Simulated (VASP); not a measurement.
# CaCu2O3: structure and properties in VASP, part 2 of 8

How well does r2SCAN + rVV10 reproduce what experiment finds for CaCu2O3? The cell is relaxed first, and properties follow on it. The start is a computed cell from the Materials Project.

VASP 6.6.1; r2SCAN with rVV10, no spin polarisation; plane waves and PAW (Ca_sv, Cu, O).

So far: The starting structure; Relaxing cell and atoms (r2SCAN + rVV10).

## 2. Relaxing cell and atoms (r2SCAN + rVV10) (continued)

OUTCAR, selected parts (step 2):

```text
ion  position               nearest neighbor table
   1  0.000  0.000  0.388-   7 2.25   7 2.25  12 2.41   9 2.41   9 2.54  12 2.54
   2  0.500  0.500  0.612-   8 2.25   8 2.25  11 2.41  10 2.41  11 2.54  10 2.54
   3  0.000  0.664  0.125-   8 1.87  12 1.90  10 2.07  10 2.07
   4  0.000  0.336  0.125-   8 1.87   9 1.90  11 2.07  11 2.07
   5  0.500  0.836  0.875-   7 1.87  10 1.90  12 2.07  12 2.07
   6  0.500  0.164  0.875-   7 1.87  11 1.90   9 2.07   9 2.07
   7  0.500  0.000  0.633-   5 1.87   6 1.87   1 2.25   1 2.25
   8  0.000  0.500  0.367-   3 1.87   4 1.87   2 2.25   2 2.25
   9  0.000  0.165  0.912-   4 1.90   6 2.07   6 2.07   1 2.41   1 2.54
  10  0.500  0.665  0.088-   5 1.90   3 2.07   3 2.07   2 2.41   2 2.54
  11  0.500  0.335  0.088-   6 1.90   4 2.07   4 2.07   2 2.41   2 2.54
  12  0.000  0.835  0.912-   3 1.90   5 2.07   5 2.07   1 2.41   1 2.54

  LATTYP: Found a simple orthorhombic cell.
 ALAT       =     3.6512700000
 B/A-ratio  =     1.1328340550
 C/A-ratio  =     2.7631632281

 Subroutine GETGRP returns: Found  8 space group operations
 (whereof  4 operations were pure point group operations)

The static configuration has the point symmetry C_2v.
 The point group associated with its full space group is D_2h.

 Found     18 irreducible k-points:

   k-points           NKPTS =     18   k-points in BZ     NKDIM =     18   number of bands    NBANDS=     62

   dimension x,y,z NGX =    32 NGY =   80 NGZ =   28
   dimension x,y,z NGXF=    64 NGYF=  160 NGZF=   56

   ENCUT  =  520.0 eV  38.22 Ry    6.18 a.u.   7.69 18.76  6.79*2*pi/ulx,y,z

   NELECT =     100.0000    total number of electrons

 k-points in reciprocal lattice and weights: Automatic mesh
   0.00000000  0.00000000  0.00000000       0.020
   0.20000000  0.00000000  0.00000000       0.040
   0.40000000  0.00000000  0.00000000       0.040
   0.00000000  0.50000000  0.00000000       0.020
   0.20000000  0.50000000  0.00000000       0.040
   0.40000000  0.50000000  0.00000000       0.040
   0.00000000  0.00000000  0.20000000       0.040
   0.20000000  0.00000000  0.20000000       0.080
   0.40000000  0.00000000  0.20000000       0.080
[...]
0.20000000  0.50000000  0.40000000       0.080
   0.40000000  0.50000000  0.40000000       0.080

 average (electrostatic) potential at core
       1 -47.3239       2 -47.3239       3 -72.4884       4 -72.4884       5 -72.4884
       6 -72.4884       7 -74.3721       8 -74.3721       9 -74.6269      10 -74.6269
      11 -74.6269      12 -74.6269

 E-fermi :   4.2723

 k-point     1 :       0.0000    0.0000    0.0000
  band No.  band energies     occupation
    ...
     48       2.8851      2.00000
     49       3.0173      2.00000
     50       3.2542      2.00000
     51       3.3104      2.00000
     52       3.3134      2.00000
     53       6.7055      0.00000
     54       8.0186      0.00000
     55       9.0168      0.00000
     56       9.1028      0.00000
     57       9.7341      0.00000
    ...

 k-point     2 :       0.2000    0.0000    0.0000
  band No.  band energies     occupation
    ...
     47       2.6629      2.00000
     48       3.0457      2.00000
     49       3.8878      2.00000
     50       4.0354      2.00000
     51       4.0940      2.00000
     52       4.3039      0.37094
     53       7.3050      0.00000
     54       8.1897      0.00000
     55       9.1759      0.00000
     56       9.1916      0.00000
    ...

 k-point     3 :       0.4000    0.0000    0.0000
  band No.  band energies     occupation
    ...
     44       2.5417      2.00000
     45       2.8294      2.00000
     46       2.8636      2.00000
     47       3.0403      2.00000
     48       3.1513      2.00000
     49       4.6306      0.00000
     50       4.7526      0.00000
     51       5.1708      0.00000
     52       5.4094      0.00000
     53       8.5598      0.00000
    ...

  Total       -0.1142235     -0.0516107      0.0136415      0.0000000      0.0000000      0.0000000
  in kB       -1.2761960     -0.5766360      0.1524133      0.0000000      0.0000000      0.0000000
  external PRESSURE =      -0.5668063 kB  Pullay stress =       0.0000000 kB

  energy-cutoff  :      520.00
  volume of cell :      143.40
      direct lattice vectors                 reciprocal lattice vectors
     4.053776165  0.000000000  0.000000000     0.246683576  0.000000000  0.000000000
     0.000000000 10.230734141  0.000000000     0.000000000  0.097744696  0.000000000
     0.000000000  0.000000000  3.457659227     0.000000000  0.000000000  0.289213001

 POSITION                                       TOTAL-FORCE (eV/Angst)
 -----------------------------------------------------------------------------------
      4.05378      0.00000      1.26202         0.000000      0.000000      0.000777
      2.02689      5.11537      2.19564         0.000000      0.000000     -0.000777
      0.00000      6.81101      0.45806        -0.000000      0.000629      0.002148
      0.00000      3.41973      0.45806        -0.000000     -0.000629      0.002148
      2.02689      8.53510      2.99960         0.000000     -0.000629     -0.002148
      2.02689      1.69564      2.99960         0.000000      0.000629     -0.002148
      2.02689      0.00000      2.23002         0.000000      0.000000     -0.009469
      4.05378      5.11537      1.22764         0.000000      0.000000      0.009469
      0.00000      1.72146      3.09002        -0.000000      0.004817     -0.002708
      2.02689      6.83683      0.36764         0.000000      0.004817      0.002708
      2.02689      3.39391      0.36764         0.000000     -0.004817      0.002708
      0.00000      8.50928      3.09002        -0.000000     -0.004817     -0.002708
 -----------------------------------------------------------------------------------
    total drift:                                0.000000      0.000000      0.000000

  FREE ENERGIE OF THE ION-ELECTRON SYSTEM (eV)
  ---------------------------------------------------
  free  energy   TOTEN  =      -108.8174536435 eV

  energy  without entropy=     -108.8113750462  energy(sigma->0) =     -108.81441434

 reached required accuracy - stopping structural energy minimisation

 total charge
# of ion       s       p       d       tot
------------------------------------------
    1        2.034   5.878   0.281   8.193
    2        2.034   5.878   0.281   8.193
    3        0.405   0.419   9.142   9.966
    4        0.405   0.419   9.142   9.966
    5        0.405   0.419   9.142   9.966
    6        0.405   0.419   9.142   9.966
    7        1.561   3.494   0.000   5.055
    8        1.561   3.494   0.000   5.055
    9        1.570   3.425   0.000   4.995
   10        1.570   3.425   0.000   4.995
   11        1.570   3.425   0.000   4.995
   12        1.570   3.425   0.000   4.995
--------------------------------------------------
tot         15.089  34.120  37.129  86.339

[... 3 further parts left out ...]
```

This run has no spin polarisation, although Cu can carry a moment. The k-mesh is coarse for a metal. The PAW data sets were made with PBE, which is usual practice but a small mismatch for other functionals. Oxides and halides of Cu are often magnetic insulators, and a metal at this level, without U or exact exchange, may be an artefact. The run keeps the 8 symmetry operations of its start, so it cannot find a distortion of lower symmetry.

The steps of the relaxation (22 of 28):

```
step  energy less that of the first step (eV)  largest force (eV/Å)  pressure (GPa)  volume (Å³)
   1                                   0.0000                0.2046           -4.49       152.37
   2                                  -0.0439                0.3103            3.01       144.65
   4                                  -0.0855                0.1125           -0.05       146.97
   5                                  -0.0961                0.2910            0.20       145.22
   6                                  -0.1013                0.2671            0.24       144.99
   7                                  -0.1114                0.2365            0.16       144.28
   9                                  -0.1137                0.2089            0.23       143.70
  10                                  -0.1196                0.1499            0.11       143.78
  11                                  -0.1246                0.0505            0.13       144.02
  13                                  -0.1267                0.0557           -0.01       144.09
  14                                  -0.1285                0.0801           -0.35       144.45
  15                                  -0.1296                0.0550           -0.09       144.30
  16                                  -0.1300                0.0554            0.07       144.16
  18                                  -0.1307                0.0345           -0.24       144.25
  19                                  -0.1309                0.0280           -0.15       144.15
  20                                  -0.1311                0.0287           -0.07       143.98
  22                                  -0.1312                0.0308           -0.02       143.85
  23                                  -0.1316                0.0234            0.02       143.71
  24                                  -0.1319                0.0435            0.07       143.43
  25                                  -0.1321                0.0153            0.05       143.43
  27                                  -0.1322                0.0116           -0.02       143.42
  28                                  -0.1323                0.0095           -0.06       143.40
```

```
conventional cell, symmetrised  before   after  change
                         a (Å)   4.136   4.054  -2.0 %
                         b (Å)  10.089  10.231  +1.4 %
                         c (Å)   3.651   3.458  -5.3 %
              volume (Å³/atom)   12.70   11.95  -5.9 %
```

The atoms that moved most (Å, as changes of fractional coordinates times the final cell):

```
atom     dx      dy      dz  length
 Ca1  0.000   0.000  -0.079   0.079
 Ca2  0.000   0.000   0.079   0.079
 O11  0.000  -0.032   0.062   0.070
 O10  0.000   0.032   0.062   0.070
 O12  0.000  -0.032  -0.062   0.070
  O9  0.000   0.032  -0.062   0.070
  O8  0.000   0.000  -0.042   0.042
  O7  0.000   0.000   0.042   0.042
```

The relaxed structure:

```xyz
12
Lattice="4.0538 0.0000 0.0000 0.0000 10.2307 0.0000 0.0000 0.0000 3.4577" Properties=species:S:1:pos:R:3 pbc="T T T"
Ca    0.0000    0.0000    1.2620
Ca    2.0269    5.1154    2.1956
Cu    0.0000    6.8110    0.4581
Cu    0.0000    3.4197    0.4581
Cu    2.0269    8.5351    2.9996
Cu    2.0269    1.6956    2.9996
O     2.0269    0.0000    2.2300
O     0.0000    5.1154    1.2276
O     0.0000    1.7215    3.0900
O     2.0269    6.8368    0.3676
O     2.0269    3.3939    0.3676
O     0.0000    8.5093    3.0900
```

Numbers from this step:

- electrons: 100
- bands: 62
- irreducible k-points: 18
- symmetry operations: 8
- free energy (TOTEN): -108.8175 eV
- energy at zero smearing: -108.8144 eV
- Fermi energy: 4.272 eV
- pressure: -0.05668 GPa
- metallic: yes
- SCF cycles over all ionic steps: 242

It ends with a largest force of 0.009 eV/Å and a pressure of -0.06 GPa.

Measured cost of this study's runs, whether or not they are used above (VASP, r2SCAN+rVV10, CaCu2O3, 12 atoms, cutoff 520 eV), all on 8 MPI ranks of Intel Xeon 6975P-C (Granite Rapids), shared host:

| run | k-mesh | wall time |
| --- | --- | --- |
| cell relaxation | 5×2×5 | 25 min |
| cell relaxation | 5×2×6 | 1.8 min |
| SCF | 5×2×6 | 85 s |
| SCF and bands | 5×2×6 | 5.2 min |
| SCF and DOS | 7×3×8 | 4.2 min |
| SCF and field gradients | 5×2×6 | 2.1 min |

[end of part 2 of 8]

[Lines on the potential files, build, host, timing and source positions are cut from VASP's logs without a mark.]

[Logs are printed without paths, hosts, clocks, repeated set-up lines and the standing remarks that a program may print on its own settings, such as how far it seeks lower states.]

[Hosts, paths, dates, database ids (printed as entryN), source tags and the programs' standing remarks are cut or masked in the printed files.]

[A measured line is paired with the nearest computed mode of its activity, which favours agreement.]

[In band tables of VASP the shares of atoms and orbitals are scaled to a sum of 1 inside the atoms' spheres.]
